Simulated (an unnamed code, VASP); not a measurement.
# ZrO2: VASP beside the unnamed code, part 2 of 2

One calculation is typed for both programs; each brings its own data sets and cutoff. How far apart do they land?

VASP 6.6.1 and the unnamed code.

So far: Starting point; the unnamed code: elastic constants, LDA.

## 3. VASP: elastic constants, LDA

Level of this step: LDA; plane waves and PAW (Zr_sv, O) (VASP).

The same cell, functional (in two slightly different forms), mesh and smearing now go to VASP, with its own data sets and cutoff.

Lines of VASP's logs that name or quote its potential files are left out.

File INCAR:

```
SYSTEM = ZrO2
PREC = Accurate
ENCUT = 800
EDIFF = 1E-08
NELM = 100
ISMEAR = 0
SIGMA = 0.03
LREAL = .FALSE.
ALGO = Normal
GGA = CA
NBANDS = 18
LASPH = .TRUE.
LORBIT = 11
LWAVE = .FALSE.
LCHARG = .FALSE.
KPAR = 4
IBRION = 6
NFREE = 2
POTIM = 0.015
ISIF = 3
NSW = 1
```

File POSCAR:

```
ZrO2
1.0
    0.0000000000      2.5154638712      2.5154638712
    2.5154638712      0.0000000000      2.5154638712
    2.5154638712      2.5154638712      0.0000000000
Zr O
1 2
Direct
    0.0000000000      0.0000000000      0.0000000000
    0.7500000000      0.7500000000      0.7500000000
    0.2500000000      0.2500000000      0.2500000000
```

File KPOINTS:

```
Automatic mesh
0
Gamma
10 10 10
0 0 0
```

The projector-augmented-wave data sets are Zr_sv and O (LDA family, release 64).

On the command line:

```console
$ mpirun -np 4 vasp_std
```

Numbers of over 12 decimals in the logs are rounded to 6 here.

The program printed:

```text
[banner, memory and clock lines left out]
running    4 mpi-ranks, on    1 nodes
 distrk:  each k-point on    1 cores,    4 groups
 distr:  one band on    1 cores,    1 groups

 POSCAR found type information on POSCAR ZrO
 POSCAR found :  2 types and       3 ions
 LDA part: xc-table for (Slater(with rela. corr.)+CA(PZ))
 , standard interpolation
 POSCAR, INCAR and KPOINTS ok, starting setup
 FFT: planning ... GRIDC
 FFT: planning ... GRID_SOFT
 FFT: planning ... GRID
 WAVECAR not read
 entering main loop
       N       E                     dE             d eps       ncg     rms          rms(c)
DAV:   1     0.238925604853E+03    0.23893E+03   -0.18733E+04  1692   0.195E+03
DAV:   2    -0.249288471480E+02   -0.26385E+03   -0.25711E+03  2046   0.421E+02
DAV:   3    -0.370528669819E+02   -0.12124E+02   -0.12071E+02  2254   0.883E+01
DAV:   4    -0.375052105668E+02   -0.45234E+00   -0.45201E+00  2344   0.122E+01
DAV:   5    -0.375117353385E+02   -0.65248E-02   -0.65244E-02  2204   0.156E+00    0.263E+01
DAV:   6    -0.315444849388E+02    0.59673E+01   -0.24546E+01  1746   0.413E+01    0.970E+00
DAV:   7    -0.314502010414E+02    0.94284E-01   -0.13353E+00  2270   0.855E+00    0.756E+00
DAV:   8    -0.313885266653E+02    0.61674E-01   -0.23484E-01  1762   0.452E+00    0.100E+00
DAV:   9    -0.313844366767E+02    0.40900E-02   -0.29085E-02  1990   0.127E+00    0.478E-01
DAV:  10    -0.313844503245E+02   -0.13648E-04   -0.42272E-03  1806   0.660E-01    0.234E-01
DAV:  11    -0.313843938118E+02    0.56513E-04   -0.10154E-03  1714   0.312E-01    0.102E-01
DAV:  12    -0.313843513264E+02    0.42485E-04   -0.14545E-04  1818   0.108E-01    0.556E-03
DAV:  13    -0.313843514809E+02   -0.15449E-06   -0.37542E-06  2026   0.184E-02    0.460E-03
DAV:  14    -0.313843513788E+02    0.10213E-06   -0.51998E-07  2132   0.551E-03    0.366E-03
DAV:  15    -0.313843513636E+02    0.15137E-07   -0.53894E-08  1948   0.220E-03    0.499E-04
DAV:  16    -0.313843513626E+02    0.10164E-08   -0.30375E-09   862   0.453E-04
   1 F= -.31384351E+02 E0= -.31384351E+02  d E =-.358225E-22
[... from here on, the cycles between the ionic steps are left out ...]
   2 F= -.31372022E+02 E0= -.31372022E+02  d E =-.119258E-24
   3 F= -.31370847E+02 E0= -.31370847E+02  d E =-.206104E-26
   9 F= -.31381964E+02 E0= -.31381964E+02  d E =-.285154E-22
  10 F= -.31381964E+02 E0= -.31381964E+02  d E =-.284569E-22
  11 F= -.31381964E+02 E0= -.31381964E+02  d E =-.284614E-22
  12 F= -.31381964E+02 E0= -.31381964E+02  d E =-.284548E-22
  13 F= -.31381964E+02 E0= -.31381964E+02  d E =-.284940E-22
  14 F= -.31383653E+02 E0= -.31383653E+02  d E =-.310951E-22
  15 F= -.31383653E+02 E0= -.31383653E+02  d E =-.307780E-22
  16 F= -.31383060E+02 E0= -.31383060E+02  d E =-.440402E-22
 Finite differences progress:
  Degree of freedom:   8/  8
  Displacement:        1/  2
  Total:              15/ 16
 bond charge predicted
       N       E                     dE             d eps       ncg     rms          rms(c)
DAV:   1    -0.313826483328E+02    0.41208E-03   -0.31661E+00  6162   0.118E+01    0.323E-01
DAV:   2    -0.313837353739E+02   -0.10870E-02   -0.30081E-02  7036   0.128E+00    0.181E-01
DAV:   3    -0.313830502824E+02    0.68509E-03   -0.23277E-03  7554   0.408E-01    0.413E-02
DAV:   4    -0.313830638905E+02   -0.13608E-04   -0.29611E-04  6482   0.128E-01    0.245E-02
DAV:   5    -0.313830619385E+02    0.19520E-05   -0.50951E-06  7294   0.199E-02    0.156E-02
DAV:   6    -0.313830604308E+02    0.15077E-05   -0.39273E-06  6410   0.193E-02    0.206E-03
DAV:   7    -0.313830604201E+02    0.10676E-07   -0.69869E-07  6510   0.703E-03    0.121E-03
DAV:   8    -0.313830604196E+02    0.49613E-09   -0.33154E-08  6406   0.147E-03
  17 F= -.31383060E+02 E0= -.31383060E+02  d E =-.438431E-22
 Finite differences progress:
  Degree of freedom:   8/  8
  Displacement:        2/  2
  Total:              16/ 16
```

OUTCAR, selected parts (step 3):

```text
ion  position               nearest neighbor table
   1  0.000  0.000  0.000-   2 2.18   2 2.18   3 2.18   3 2.18   2 2.18   2 2.18   3 2.18   3 2.18

  LATTYP: Found a face centered cubic cell.
 ALAT       =     5.0309277424

 Subroutine GETGRP returns: Found 48 space group operations
 (whereof 48 operations were pure point group operations)

The static configuration has the point symmetry O_h .

 Found     47 irreducible k-points:

   k-points           NKPTS =     47   k-points in BZ     NKDIM =     47   number of bands    NBANDS=     18

   dimension x,y,z NGX =    36 NGY =   36 NGZ =   36
   dimension x,y,z NGXF=    72 NGYF=   72 NGZF=   72

   ENCUT  =  800.0 eV  58.80 Ry    7.67 a.u.   8.20  8.20  8.20*2*pi/ulx,y,z

   NELECT =      24.0000    total number of electrons

 k-points in reciprocal lattice and weights: Automatic mesh
   0.00000000  0.00000000  0.00000000       0.001
   0.10000000  0.00000000  0.00000000       0.008
   0.20000000  0.00000000  0.00000000       0.008
   0.30000000  0.00000000  0.00000000       0.008
   0.40000000  0.00000000  0.00000000       0.008
   0.50000000  0.00000000  0.00000000       0.004
   0.10000000  0.10000000  0.00000000       0.006
   0.20000000  0.10000000  0.00000000       0.024
   0.30000000  0.10000000  0.00000000       0.024
[...]
-0.30000000  0.40000000  0.20000000       0.024
  -0.30000000  0.50000000  0.20000000       0.012

 average (electrostatic) potential at core
       1 -75.0908       2 -67.3046       3 -67.3042

 E-fermi :   7.5357

 k-point     1 :       0.0000    0.0000    0.0000
  band No.  band energies     occupation
    ...
      8       1.8497      2.00000
      9       1.8679      2.00000
     10       6.7742      2.00000
     11       6.7879      2.00000
     12       6.8012      2.00000
     13      10.6678      0.00000
     14      10.6691      0.00000
     15      13.9930      0.00000
     16      17.1163      0.00000
     17      17.1668      0.00000
    ...

 k-point     2 :       0.1000    0.0000    0.0000
  band No.  band energies     occupation
    ...
      8       1.9556      2.00000
      9       2.1604      2.00000
     10       6.5299      2.00000
     11       6.5823      2.00000
     12       6.5968      2.00000
     13      10.8822      0.00000
     14      10.8887      0.00000
     15      14.3290      0.00000
     16      16.7163      0.00000
     17      16.9895      0.00000
    ...

 k-point     3 :       0.2000    0.0000    0.0000
  band No.  band energies     occupation
    ...
      8       2.2208      2.00000
      9       2.9171      2.00000
     10       5.9735      2.00000
     11       6.1707      2.00000
     12       6.1791      2.00000
     13      11.2810      0.00000
     14      11.2993      0.00000
     15      14.5952      0.00000
     16      16.3681      0.00000
     17      16.6304      0.00000
    ...

  Total        0.0267850      0.0229836      0.0229836      0.0000000     -0.1206030      0.0000000
  in kB        1.3480859      1.1567652      1.1567652      0.0000000     -6.0699423      0.0000000
  external PRESSURE =       1.2205388 kB  Pullay stress =       0.0000000 kB

  energy-cutoff  :      800.00
  volume of cell :       31.83
      direct lattice vectors                 reciprocal lattice vectors
     0.000000000  2.515463871  2.515463871    -0.198770495  0.198770495  0.198770495
     2.515463871  0.000000000  2.515463871     0.198770495 -0.198770495  0.198770495
     2.515463871  2.515463871  0.000000000     0.198770495  0.198770495 -0.198770495

 POSITION                                       TOTAL-FORCE (eV/Angst)
 -----------------------------------------------------------------------------------
      0.00000      0.00000      0.00000        -0.046444      0.000000      0.000000
      3.75820      3.77320      3.77320         0.172082      0.000000      0.000000
      1.25773      1.25773      1.25773        -0.125638      0.000000      0.000000
 -----------------------------------------------------------------------------------
    total drift:                               -0.000129     -0.000000      0.000000

  FREE ENERGIE OF THE ION-ELECTRON SYSTEM (eV)
  ---------------------------------------------------
  free  energy   TOTEN  =       -31.3830604196 eV

  energy  without entropy=      -31.3830604196  energy(sigma->0) =      -31.38306042

  SYMMETRIZED ELASTIC MODULI (kBar)
 Direction    XX          YY          ZZ          XY          YZ          ZX
 --------------------------------------------------------------------------------
 XX        5778.2350   1192.0352   1192.0352     -0.0000     -0.0000     -0.0000
 YY        1192.0352   5778.2350   1192.0352      0.0000      0.0000      0.0000
 ZZ        1192.0352   1192.0352   5778.2350     -0.0000     -0.0000     -0.0000
 XY          -0.0000      0.0000     -0.0000   1072.1692      0.0000      0.0000
 YZ          -0.0000      0.0000     -0.0000      0.0000   1072.1692      0.0000
 ZX          -0.0000      0.0000     -0.0000      0.0000      0.0000   1072.1692
 --------------------------------------------------------------------------------

 Eigenvectors and eigenvalues of the dynamical matrix
 ----------------------------------------------------

   1 f  =   17.413058 THz   109.409470 2PiTHz  580.837095 cm-1    72.014589 meV
             X         Y         Z           dx          dy          dz
      0.000000  0.000000  0.000000    -0.000000    0.000000   -0.000000
      3.773196  3.773196  3.773196    -0.000000    0.000000   -0.707107
      1.257732  1.257732  1.257732     0.000000   -0.000000    0.707107

   2 f  =   17.413058 THz   109.409470 2PiTHz  580.837095 cm-1    72.014589 meV
             X         Y         Z           dx          dy          dz
      0.000000  0.000000  0.000000     0.000000   -0.000000    0.000000
      3.773196  3.773196  3.773196    -0.706350   -0.032699   -0.000000
      1.257732  1.257732  1.257732     0.706350    0.032699    0.000000

   3 f  =   17.413058 THz   109.409470 2PiTHz  580.837095 cm-1    72.014589 meV
             X         Y         Z           dx          dy          dz
      0.000000  0.000000  0.000000    -0.000000    0.000000   -0.000000
      3.773196  3.773196  3.773196     0.032699   -0.706350   -0.000000
      1.257732  1.257732  1.257732    -0.032699    0.706350    0.000000

   4 f  =    7.996931 THz    50.246202 2PiTHz  266.748921 cm-1    33.072636 meV
             X         Y         Z           dx          dy          dz
      0.000000  0.000000  0.000000    -0.075887   -0.503137   -0.036733
      3.773196  3.773196  3.773196     0.090468    0.599808    0.043791
      1.257732  1.257732  1.257732     0.090468    0.599808    0.043791

   5 f  =    7.996931 THz    50.246202 2PiTHz  266.748921 cm-1    33.072636 meV
             X         Y         Z           dx          dy          dz
      0.000000  0.000000  0.000000    -0.081943    0.048947   -0.501144
      3.773196  3.773196  3.773196     0.097688   -0.058352    0.597432
      1.257732  1.257732  1.257732     0.097688   -0.058352    0.597432

   6 f  =    7.996931 THz    50.246202 2PiTHz  266.748921 cm-1    33.072636 meV
             X         Y         Z           dx          dy          dz
      0.000000  0.000000  0.000000    -0.497777    0.068647    0.088098
      3.773196  3.773196  3.773196     0.593418   -0.081836   -0.105024
      1.257732  1.257732  1.257732     0.593418   -0.081836   -0.105024

   7 f/i=    0.005157 THz     0.032404 2PiTHz    0.172026 cm-1     0.021328 meV
             X         Y         Z           dx          dy          dz
      0.000000  0.000000  0.000000    -0.007946   -0.033168    0.859408
      3.773196  3.773196  3.773196    -0.003333   -0.013911    0.360448
      1.257732  1.257732  1.257732    -0.003333   -0.013911    0.360448

   8 f/i=    0.005157 THz     0.032404 2PiTHz    0.172026 cm-1     0.021328 meV
             X         Y         Z           dx          dy          dz
      0.000000  0.000000  0.000000     0.817230   -0.268090   -0.002791
      3.773196  3.773196  3.773196     0.342758   -0.112441   -0.001171
      1.257732  1.257732  1.257732     0.342758   -0.112441   -0.001171

   9 f/i=    0.005157 THz     0.032404 2PiTHz    0.172026 cm-1     0.021328 meV
             X         Y         Z           dx          dy          dz
      0.000000  0.000000  0.000000    -0.267987   -0.816561   -0.033992
      3.773196  3.773196  3.773196    -0.112398   -0.342478   -0.014257
      1.257732  1.257732  1.257732    -0.112398   -0.342478   -0.014257

 ELASTIC MODULI CONTR FROM IONIC RELAXATION (kBar)
 Direction    XX          YY          ZZ          XY          YZ          ZX
 --------------------------------------------------------------------------------
 XX          -0.0000     -0.0000     -0.0000      0.0000     -0.0000      0.0000
 YY          -0.0000     -0.0000     -0.0000      0.0000     -0.0000     -0.0000
 ZZ          -0.0000     -0.0000     -0.0000     -0.0000     -0.0000      0.0000
 XY           0.0000      0.0000     -0.0000   -327.8927     -0.0000      0.0000
 YZ          -0.0000     -0.0000     -0.0000     -0.0000   -327.8927      0.0000
 ZX           0.0000     -0.0000      0.0000      0.0000      0.0000   -327.8927
 --------------------------------------------------------------------------------

 TOTAL ELASTIC MODULI (kBar)
 Direction    XX          YY          ZZ          XY          YZ          ZX
 --------------------------------------------------------------------------------
 XX        5778.2350   1192.0352   1192.0352      0.0000     -0.0000      0.0000
 YY        1192.0352   5778.2350   1192.0352      0.0000      0.0000     -0.0000
 ZZ        1192.0352   1192.0352   5778.2350     -0.0000     -0.0000      0.0000
 XY           0.0000      0.0000     -0.0000    744.2765     -0.0000      0.0000
 YZ          -0.0000      0.0000     -0.0000     -0.0000    744.2765      0.0000
 ZX           0.0000     -0.0000      0.0000      0.0000      0.0000    744.2765
 --------------------------------------------------------------------------------

 total charge
# of ion       s       p       d       tot
------------------------------------------
    1        2.178   6.064   1.373   9.614
    2        1.550   3.541   0.000   5.091
    3        1.550   3.541   0.000   5.091
--------------------------------------------------
tot          5.279  13.145   1.373  19.797

[... 3 further parts left out ...]
```

CONTCAR:

```
ZrO2
   1.00000000000000
     0.0000000000000000    2.5154638712000001    2.5154638712000001
     2.5154638712000001    0.0000000000000000    2.5154638712000001
     2.5154638712000001    2.5154638712000001    0.0000000000000000
  Zr              O
     1     2
Direct
     0.0000000000000000    0.0000000000000000    0.0000000000000000
     0.7529815574319587    0.7470184425680413    0.7470184425680413
     0.2500000000000000    0.2500000000000000    0.2500000000000000
```

## 4. Comparison

Known differences besides the PAW data sets themselves: the two LDA forms differ slightly; the cutoff is 420 eV in the unnamed code and 800 eV in VASP; the unnamed code makes its cores anew for this functional, VASP keeps those of its LDA data sets. Total energies have different zeros and are not compared.

Both answers:

| quantity | unnamed code | VASP | difference |
| --- | --- | --- | --- |
| C11 (GPa) | 573.0 | 577.8 | -0.83 % |
| C22 (GPa) | 573.0 | 577.8 | -0.83 % |
| C33 (GPa) | 573.0 | 577.8 | -0.83 % |
| C12 (GPa) | 115.6 | 119.2 | -3.01 % |
| C13 (GPa) | 115.6 | 119.2 | -3.01 % |
| C23 (GPa) | 115.6 | 119.2 | -3.01 % |
| C44 (GPa) | 72.4 | 74.4 | -2.69 % |
| C55 (GPa) | 72.4 | 74.4 | -2.69 % |
| C66 (GPa) | 72.4 | 74.4 | -2.69 % |

## 5. Results

* difference in C12 (elastic constants, LDA): -3.0 %

In words: The difference in C12 is -3.0 % (elastic constants, LDA), within the 5 % picked in this series as the mark of a large difference. How closely two codes agree says nothing of how well the functional describes the real material.

[Lines on the potential files, build, host, timing and source positions are cut from VASP's logs without a mark.]

[Logs are printed without paths, hosts, clocks, repeated set-up lines and the standing remarks that a program may print on its own settings, such as how far it seeks lower states.]

[Hosts, paths, dates, database ids (printed as entryN), source tags and the programs' standing remarks are cut or masked in the printed files.]
